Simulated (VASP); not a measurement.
# Sb2Au (Pa-3) in VASP: notebook

Runs on Sb2Au. Level: r2SCAN. Tasks: relaxation of the atoms, single point.

Everything below comes from runs of VASP 6.6.1. Logs are shortened: lines on timing, memory, paths and dates and some standing lists are left out, and cuts for length are marked.

## (1) The cell of the first run

The structure is cubic, space group Pa-3 (No. 205). The conventional cell has a = 6.738 Å, b = 6.738 Å, c = 6.738 Å, α = 90.00°, β = 90.00°, γ = 90.00°. Sb (site symmetry 3) has 3 Au at 2.80 Å and 7 Sb at 2.88 to 3.78 Å within 3.8 Å. Within 3.7 Å of Au (site symmetry -3) lie 6 Sb at 2.80 Å.

## (2) Relaxation of the atoms, r2SCAN

POSCAR reads:

```
Sb2Au
1.0
    6.7378223300      0.0000000000      0.0000000000
    0.0000000000      6.7378223300      0.0000000000
    0.0000000000      0.0000000000      6.7378223300
Sb Au
8 4
Direct
    0.3766951400      0.3766951400      0.3766951400
    0.1233048600      0.6233048600      0.8766951400
    0.8766951400      0.1233048600      0.6233048600
    0.6233048600      0.8766951400      0.1233048600
    0.6233048600      0.6233048600      0.6233048600
    0.8766951400      0.3766951400      0.1233048600
    0.1233048600      0.8766951400      0.3766951400
    0.3766951400      0.1233048600      0.8766951400
    0.0000000000      0.0000000000      0.0000000000
    0.5000000000      0.0000000000      0.5000000000
    0.5000000000      0.5000000000      0.0000000000
    0.0000000000      0.5000000000      0.5000000000
```

INCAR.step1 reads:

```
SYSTEM = Sb2Au
ALGO     = Normal         ! electronic algorithm
EDIFF    = 1E-5           ! SCF threshold, eV
EDIFFG   = -0.01          ! ionic threshold
ENCUT    = 500            ! plane-wave cutoff, eV
GGA      = PE             ! functional
GGA_COMPAT= .FALSE.      
IBRION   = 2              ! ionic algorithm
ISMEAR   = -1             ! smearing method
KPAR     = 4            
LASPH    = .TRUE.         ! aspherical terms in the spheres
LCHARG   = .FALSE.        ! write CHGCAR
LREAL    = .FALSE.        ! projectors in reciprocal space
LWAVE    = .TRUE.         ! write WAVECAR
NELM     = 120            ! most SCF steps
NELMIN   = 4            
NSW      = 100            ! ionic steps
PREC     = Accurate       ! precision mode
SIGMA    = 0.1            ! smearing width, eV
```

INCAR.step2 reads:

```
SYSTEM = Sb2Au
ALGO     = Normal         ! electronic algorithm
EDIFF    = 1E-7           ! SCF threshold, eV
EDIFFG   = -0.01          ! ionic threshold
ENCUT    = 500            ! plane-wave cutoff, eV
GGA_COMPAT= .FALSE.      
IBRION   = 2              ! ionic algorithm
ISIF     = 2              ! what is computed and relaxed
ISMEAR   = -1             ! smearing method
ISTART   = 1            
KPAR     = 4            
LASPH    = .TRUE.         ! aspherical terms in the spheres
LCHARG   = .FALSE.        ! write CHGCAR
LMIXTAU  = .TRUE.       
LREAL    = .FALSE.        ! projectors in reciprocal space
LWAVE    = .FALSE.        ! write WAVECAR
METAGGA  = R2SCAN         ! meta-GGA
NELM     = 120            ! most SCF steps
NELMIN   = 4            
NSW      = 50             ! ionic steps
PREC     = Accurate       ! precision mode
SIGMA    = 0.1            ! smearing width, eV
```

KPOINTS reads:

```
k-points
0
G
  5 5 5
  0 0 0
```

Potentials or basis: VASP PAW PBE potentials, release 64 (Sb, Au).

The run is started by

```sh
> cat potpaw_PBE.64/Sb/POTCAR potpaw_PBE.64/Au/POTCAR > POTCAR
> cp INCAR.step1 INCAR
> mpirun -np 4 vasp_std > vasp.out
> cp INCAR.step2 INCAR
> mpirun -np 4 vasp_std > vasp.out
```

OUTCAR:

```text
SYSTEM = Sb2Au
   EDIFF = 1E-7
   EDIFFG = -0.01
   ENCUT = 500
   IBRION = 2
   ISIF = 2
   ISMEAR = -1
   ISTART = 1
   LASPH = .TRUE.
   LREAL = .FALSE.
   METAGGA = R2SCAN
   NELM = 120
   NELMIN = 4
   NSW = 50
   PREC = Accurate

 ion  position               nearest neighbor table
   1  0.377  0.377  0.377-  10 2.80  11 2.80  12 2.80   5 2.88   6 3.78   7 3.78   8 3.78   8 3.78
                             7 3.78   6 3.78
   2  0.123  0.623  0.877-   9 2.80  11 2.80  12 2.80   6 2.88   5 3.78   7 3.78   8 3.78   7 3.78
                             8 3.78   5 3.78
   3  0.877  0.123  0.623-   9 2.80  10 2.80  12 2.80   7 2.88   6 3.78   5 3.78   8 3.78   6 3.78
                             5 3.78   8 3.78
   4  0.623  0.877  0.123-   9 2.80  10 2.80  11 2.80   8 2.88   6 3.78   7 3.78   5 3.78   5 3.78
                             6 3.78   7 3.78
   5  0.623  0.623  0.623-  10 2.80  11 2.80  12 2.80   1 2.88   2 3.78   3 3.78   4 3.78   4 3.78
                             3 3.78   2 3.78
   6  0.877  0.377  0.123-   9 2.80  11 2.80  12 2.80   2 2.88   1 3.78   3 3.78   4 3.78   3 3.78
                             4 3.78   1 3.78
   7  0.123  0.877  0.377-   9 2.80  10 2.80  12 2.80   3 2.88   2 3.78   1 3.78   4 3.78   2 3.78
                             1 3.78   4 3.78
   8  0.377  0.123  0.877-   9 2.80  10 2.80  11 2.80   4 2.88   2 3.78   3 3.78   1 3.78   1 3.78
                             2 3.78   3 3.78
   9  0.000  0.000  0.000-   2 2.80   3 2.80   4 2.80   6 2.80   7 2.80   8 2.80
  10  0.500  0.000  0.500-   1 2.80   3 2.80   4 2.80   5 2.80   7 2.80   8 2.80
  11  0.500  0.500  0.000-   1 2.80   2 2.80   4 2.80   5 2.80   6 2.80   8 2.80
  12  0.000  0.500  0.500-   1 2.80   2 2.80   3 2.80   5 2.80   6 2.80   7 2.80

  LATTYP: Found a simple cubic cell.
 ALAT       =     6.7378223300

  Lattice vectors:

 A1 = (   6.7378223300,   0.0000000000,   0.0000000000)
 A2 = (   0.0000000000,   6.7378223300,   0.0000000000)
 A3 = (   0.0000000000,   0.0000000000,   6.7378223300)

Analysis of symmetry for initial positions (statically):
=====================================================================
 Subroutine PRICEL returns:
 Original cell was already a primitive cell.

 Routine SETGRP: Setting up the symmetry group for a
 simple cubic supercell.

 Subroutine GETGRP returns: Found 24 space group operations
 (whereof  6 operations were pure point group operations)
 out of a pool of 48 trial point group operations.

The static configuration has the point symmetry S_6 .
 The point group associated with its full space group is T_h .

Analysis of symmetry for dynamics (positions and initial velocities):
=====================================================================
 Subroutine PRICEL returns:
 Original cell was already a primitive cell.

 Routine SETGRP: Setting up the symmetry group for a
 simple cubic supercell.

 Subroutine GETGRP returns: Found 24 space group operations
 (whereof  6 operations were pure point group operations)
 out of a pool of 48 trial point group operations.

The dynamic configuration has the point symmetry S_6 .
 The point group associated with its full space group is T_h .

 Subroutine INISYM returns: Found 24 space group operations
 (whereof  6 operations are pure point group operations),
 and found     1 'primitive' translations

----------------------------------------------------------------------------------------

                                     Primitive cell

  volume of cell :     305.8853

  direct lattice vectors                    reciprocal lattice vectors
     6.737822330  0.000000000  0.000000000     0.148415905  0.000000000  0.000000000
     0.000000000  6.737822330  0.000000000     0.000000000  0.148415905  0.000000000
     0.000000000  0.000000000  6.737822330     0.000000000  0.000000000  0.148415905

  length of vectors
     6.737822330  6.737822330  6.737822330     0.148415905  0.148415905  0.148415905

  position of ions in fractional coordinates (direct lattice)
     0.376695140  0.376695140  0.376695140
     0.123304860  0.623304860  0.876695140
     0.876695140  0.123304860  0.623304860
     0.623304860  0.876695140  0.123304860
     0.623304860  0.623304860  0.623304860
     0.876695140  0.376695140  0.123304860
     0.123304860  0.876695140  0.376695140
     0.376695140  0.123304860  0.876695140
     0.000000000  0.000000000  0.000000000
     0.500000000  0.000000000  0.500000000
     0.500000000  0.500000000  0.000000000
     0.000000000  0.500000000  0.500000000

  ion indices of the primitive-cell ions
   primitive index   ion index
                 1           1
                 2           2
                 3           3
                 4           4
                 5           5
                 6           6
                 7           7
                 8           8
                 9           9
                10          10
                11          11
                12          12

----------------------------------------------------------------------------------------

 KPOINTS: k-points

Automatic generation of k-mesh.
 Grid dimensions read from file:
 generate k-points for:    5    5    5

 Generating k-lattice:

  Cartesian coordinates                     Fractional coordinates (reciprocal lattice)
     0.029683181  0.000000000  0.000000000     0.200000000  0.000000000  0.000000000
     0.000000000  0.029683181  0.000000000     0.000000000  0.200000000  0.000000000
     0.000000000  0.000000000  0.029683181     0.000000000  0.000000000  0.200000000

  Length of vectors
     0.029683181  0.029683181  0.029683181

  Shift w.r.t. Gamma in fractional coordinates (k-lattice)
     0.000000000  0.000000000  0.000000000

 Subroutine IBZKPT returns following result:
 ===========================================

 Found     11 irreducible k-points:

 Following reciprocal coordinates:
            Coordinates               Weight
  0.000000  0.000000  0.000000      1.000000
  0.200000  0.000000  0.000000      6.000000
  0.400000  0.000000  0.000000      6.000000
  0.200000  0.200000  0.000000     12.000000
  0.400000  0.200000  0.000000     12.000000
 -0.200000  0.400000  0.000000     12.000000
  0.400000  0.400000  0.000000     12.000000
  0.200000  0.200000  0.200000      8.000000
  0.400000  0.200000  0.200000     24.000000
  0.400000  0.400000  0.200000     24.000000
  0.400000  0.400000  0.400000      8.000000
   k-points           NKPTS =     11   k-points in BZ     NKDIM =     11   number of bands    NBANDS=     50
   number of dos      NEDOS =    301   number of ions     NIONS =     12
   total plane-waves  NPLWV = 125000
   dimension x,y,z NGX =    50 NGY =   50 NGZ =   50
   dimension x,y,z NGXF=   100 NGYF=  100 NGZF=  100
   ions per type =               8   4
   NGX,Y,Z   is equivalent  to a cutoff of  12.34, 12.34, 12.34 a.u.
   NGXF,Y,Z  is equivalent  to a cutoff of  24.67, 24.67, 24.67 a.u.
 SYSTEM =  Sb2Au
   PREC   = accura    normal or accurate (medium, high low for compatibility)
   ISTART =      1    job   : 0-new  1-cont  2-samecut
   ICHARG =      0    charge: 1-file 2-atom 10-const
   ISPIN  =      1    spin polarized calculation?
   LNONCOLLINEAR =      F non collinear calculations
   LSORBIT =      F    spin-orbit coupling
   LASPH  =      T    aspherical Exc in radial PAW
   ENCUT  =  500.0 eV  36.75 Ry    6.06 a.u.  12.28 12.28 12.28*2*pi/ulx,y,z
   NELM   =    120;   NELMIN=  4; NELMDL=  0     # of ELM steps
   EDIFF  = 0.1E-06   stopping-criterion for ELM
   LREAL  =      F    real-space projection
   EDIFFG = -.1E-01   stopping-criterion for IOM
   NSW    =     50    number of steps for IOM
   IBRION =      2    ionic relax: 0-MD 1-quasi-New 2-CG
   NFREE  =      1    steps in history (QN), initial steepest desc. (CG)
   ISIF   =      2    stress and relaxation
   ISYM   =      2    0-nonsym 1-usesym 2-fastsym
   POTIM  = 0.5000    time-step for ionic-motion
   TEBEG  =    0.0;   TEEND  =   0.0 temperature during run
   PSTRESS=    0.0 pullay stress
   NELECT =      84.0000    total number of electrons
   NUPDOWN=      -1.0000    fix difference up-down
   EMIN   =  10.00;   EMAX   =-10.00  energy-range for DOS
   EFERMI =   0.00;   METHOD = LEGACY
   ISMEAR =    -1;   SIGMA  =   0.10  broadening in eV -4-tet -1-fermi 0-gaus
   EFERMI_NEDOS =   21; number of points for ismear=-14 and -15
   IALGO  =     38    algorithm
   IMIX   =      4    mixing-type and parameters
     AMIX     =   0.40;   BMIX     =  1.00
     AMIX_MAG =   1.60;   BMIX_MAG =  1.00
  volume/ion in A,a.u.               =      25.49       172.02
  Fermi-wavevector in a.u.,A,eV,Ry     =   1.064098  2.010854 15.405944  1.132305
  Thomas-Fermi vector in A             =   2.199605
   LORBIT       =      0    0 simple, 1 ext, 2 COOP (PROOUT), +10 PAW based schemes
   METAGGA = R2SCAN    functional components
   LHFCALC =     F    Hartree Fock is set to
   AEXX    =    0.0000 exact exchange contribution
   IVDW    =     0    specifies the selected vdW correction
   LEPSILON=     F    determine dielectric tensor
   LRPA    =     F    only Hartree local field effects (RPA)
 conjugate gradient relaxation of ions
 non-spin polarized calculation
  energy-cutoff  :      500.00
  volume of cell :      305.89
 maximum number of plane-waves:      7809
 NGX is ok and might be reduce to    50
   NGX = 25   NGY = 25   NGZ = 25

--------------------------------------- Ionic step        1  -------------------------------------------

 number of electron      84.0000005 magnetization

 Free energy of the ion-electron system (eV)
  ---------------------------------------------------
  ext. energy  EPLUGINS =         0.00000000
  ---------------------------------------------------
  free energy    TOTEN  =      -408.90489207 eV

  energy without entropy =     -408.76361438  energy(sigma->0) =     -408.83425322

------------------------ aborting loop because EDIFF is reached ----------------------------------------

  FORCE on cell =-STRESS in cart. coord.  units (eV):
  Direction    XX          YY          ZZ          XY          YZ          ZX
  --------------------------------------------------------------------------------------
  -------------------------------------------------------------------------------------
  Total       -0.2997494     -0.2997494     -0.2997494     -0.0000000      0.0000000     -0.0000000
  in kB       -1.5700381     -1.5700381     -1.5700381     -0.0000000      0.0000000     -0.0000000
  external PRESSURE =      -1.5700381 kB  Pullay stress =       0.0000000 kB
[... 77 lines left out ...]
  energy  without entropy=     -408.7639241002  energy(sigma->0) =     -408.83452350

--------------------------------------- Ionic step        3  -------------------------------------------

 number of electron      84.0000006 magnetization

 Free energy of the ion-electron system (eV)
  ---------------------------------------------------
  ext. energy  EPLUGINS =         0.00000000
  ---------------------------------------------------
  free energy    TOTEN  =      -408.90518714 eV

  energy without entropy =     -408.76403966  energy(sigma->0) =     -408.83461340

 E-fermi :   7.7516     XC(G=0): -10.9137

 val. band max:        7.7168987861   @ k =   0.4000   0.2000   0.0000
 cond. band min:       7.9721240275   @ k =   0.4000   0.4000   0.2000
 fundamental gap:      0.2552252414
 Fermi energy:         7.7515628772

 k-point     1 :       0.0000    0.0000    0.0000
  band No.  band energies     occupation
      1      -4.9444      2.00000
      2      -3.0224      2.00000
      3      -3.0224      2.00000
      4      -3.0224      2.00000
      5      -1.4726      2.00000
      6      -1.4726      2.00000
[... 611 lines left out ...]
  FREE ENERGIE OF THE ION-ELECTRON SYSTEM (eV)
  ---------------------------------------------------
  free  energy   TOTEN  =      -408.9051871361 eV

  energy  without entropy=     -408.7640396593  energy(sigma->0) =     -408.83461340

 reached required accuracy - stopping structural energy minimisation
```

It took 4.8 min on 4 MPI ranks of AMD EPYC 9R45 (Zen 5), shared host; peak memory 0.46 GiB.

What came out:

- Free energy: -408.9052 eV
- Energy gained by relaxing: 0.0 meV/atom
- Ionic steps: 3
- Pressure after relaxing: -0.2 GPa
- Largest force after relaxing: 0.004 eV/Å
- Band gap on the k mesh: zero (bands 42 and 43 overlap by 1.30 eV)

Forces on the atoms (eV/Å):
```
Sb  -0.002 -0.002 -0.002
Sb   0.002  0.002 -0.002
Sb  -0.002  0.002  0.002
Sb   0.002 -0.002  0.002
Sb   0.002  0.002  0.002
Sb  -0.002 -0.002  0.002
Sb   0.002 -0.002 -0.002
Sb  -0.002  0.002 -0.002
Au   0.000  0.000  0.000
Au   0.000  0.000  0.000
Au   0.000  0.000  0.000
Au   0.000  0.000  0.000
```

Step by step:
| step | energy change (eV) | largest force (eV/Å) | pressure (GPa) |
| --- | --- | --- | --- |
| 1 | 0.0000 | 0.0281 | -0.16 |
| 2 | -0.0002 | 0.0133 | -0.17 |
| 3 | -0.0003 | 0.0037 | -0.18 |

Final structure:
```
CELL_PARAMETERS angstrom
6.73782 0.00000 0.00000
0.00000 6.73782 0.00000
0.00000 0.00000 6.73782
ATOMIC_POSITIONS crystal
Sb 0.37650 0.37650 0.37650
Sb 0.12350 0.62350 0.87650
Sb 0.87650 0.12350 0.62350
Sb 0.62350 0.87650 0.12350
Sb 0.62350 0.62350 0.62350
Sb 0.87650 0.37650 0.12350
Sb 0.12350 0.87650 0.37650
Sb 0.37650 0.12350 0.87650
Au 0.00000 0.00000 0.00000
Au 0.50000 0.00000 0.50000
Au 0.50000 0.50000 0.00000
Au 0.00000 0.50000 0.50000
```

Caveat: the PAW data sets were made with another functional, which shifts forces and pressure a little; spin-orbit coupling is left out, which moves the levels of the heavy elements.

## (3) Relaxation of the atoms, r2SCAN

This run uses another cell than the first one, of 24.47 Å³/atom.

POSCAR: that of step 2 with these lines changed.

```diff
@@ -2,5 +2,5 @@
 1.0
-    6.7378223300      0.0000000000      0.0000000000
-    0.0000000000      6.7378223300      0.0000000000
-    0.0000000000      0.0000000000      6.7378223300
+    6.6467595100      0.0000000000      0.0000000000
+    0.0000000000      6.6467595100      0.0000000000
+    0.0000000000      0.0000000000      6.6467595100
 Sb Au
```

INCAR.step1 reads:

```
SYSTEM = Sb2Au
PREC = Accurate
ENCUT = 500
ISMEAR = -1
SIGMA = 0.1
LREAL = .False.
LASPH = .True.
NELM = 120
GGA = PE
ALGO = Normal
EDIFF = 1E-5
LWAVE = .True.
LCHARG = .False.
GGA_COMPAT = .False.
IBRION = 2
EDIFFG = -0.01
NELMIN = 4
NSW = 100
KPAR = 4
```

INCAR.step2 reads:

```
SYSTEM = Sb2Au
PREC = Accurate
ENCUT = 500
EDIFF = 1E-7
ISMEAR = -1
SIGMA = 0.1
LREAL = .False.
LASPH = .True.
NELM = 120
ALGO = Normal
ISIF = 2
LWAVE = .False.
LCHARG = .False.
METAGGA = R2SCAN
LMIXTAU = .True.
IBRION = 2
NSW = 50
EDIFFG = -0.01
ISTART = 1
GGA_COMPAT = .False.
NELMIN = 4
KPAR = 4
```

KPOINTS reads:

```
regular mesh
0
Gamma
  5 5 5
  0 0 0
```

Potentials or basis: VASP PAW PBE potentials, release 64 (Sb, Au).

The run is started by

```sh
> cat potpaw_PBE.64/Sb/POTCAR potpaw_PBE.64/Au/POTCAR > POTCAR
> cp INCAR.step1 INCAR
> mpirun -np 4 vasp_std > vasp.out
> cp INCAR.step2 INCAR
> mpirun -np 4 vasp_std > vasp.out
```

Run time: 3.2 min. Hardware: 4 MPI ranks of Intel Xeon 6975P-C (Granite Rapids), shared host; peak memory 0.43 GiB.

It converged, with:

| Quantity | Value |
| --- | --- |
| Free energy | -408.7840 eV |
| Energy gained by relaxing | 0.5 meV/atom |
| Ionic steps | 3 |
| Pressure after relaxing | 3.5 GPa |
| Band gap on the k mesh | zero (bands 42 and 43 overlap by 1.39 eV) |

Forces in eV/Å, atoms in the order of the input:
```
Sb   0.001  0.001  0.001
Sb  -0.001 -0.001  0.001
Sb   0.001 -0.001 -0.001
Sb  -0.001  0.001 -0.001
Sb  -0.001 -0.001 -0.001
Sb   0.001  0.001 -0.001
Sb  -0.001  0.001  0.001
Sb   0.001 -0.001  0.001
Au   0.000  0.000  0.000
Au   0.000  0.000  0.000
Au   0.000  0.000  0.000
Au   0.000  0.000  0.000
```

Step by step:
```
step  energy change (eV)  largest force (eV/Å)  pressure (GPa)
   1              0.0000                0.1299            3.58
   2             -0.0045                0.0526            3.51
   3             -0.0055                0.0026            3.47
```

Final structure:
```cif
data_structure
_symmetry_space_group_name_H-M 'P 1'
_symmetry_Int_Tables_number 1
_cell_length_a 6.6468
_cell_length_b 6.6468
_cell_length_c 6.6468
_cell_angle_alpha 90.000
_cell_angle_beta 90.000
_cell_angle_gamma 90.000
_cell_volume 293.65
loop_
_atom_site_label
_atom_site_type_symbol
_atom_site_fract_x
_atom_site_fract_y
_atom_site_fract_z
_atom_site_occupancy
Sb1 Sb 0.37575 0.37575 0.37575 1
Sb2 Sb 0.12425 0.62425 0.87575 1
Sb3 Sb 0.87575 0.12425 0.62425 1
Sb4 Sb 0.62425 0.87575 0.12425 1
Sb5 Sb 0.62425 0.62425 0.62425 1
Sb6 Sb 0.87575 0.37575 0.12425 1
Sb7 Sb 0.12425 0.87575 0.37575 1
Sb8 Sb 0.37575 0.12425 0.87575 1
Au1 Au 0.00000 0.00000 0.00000 1
Au2 Au 0.50000 0.00000 0.50000 1
Au3 Au 0.50000 0.50000 0.00000 1
Au4 Au 0.00000 0.50000 0.50000 1
```

Levels at points of the mesh, in eV from the Fermi level:
```
           k point  band 39  band 40  band 41  band 42  band 43  band 44  band 45  band 46  band 47  band 48
(0.00, 0.00, 0.00)    -1.51    -1.51    -1.07    -1.07    -1.07     0.85     2.06     2.06     2.06     3.22
```

Caveat: the PAW data sets were made with another functional, which shifts forces and pressure a little; spin-orbit coupling is left out, which moves the levels of the heavy elements.

[end of part 1 of 3]

The gap in the log of VASP goes by the Fermi energy; the results here count the filled bands.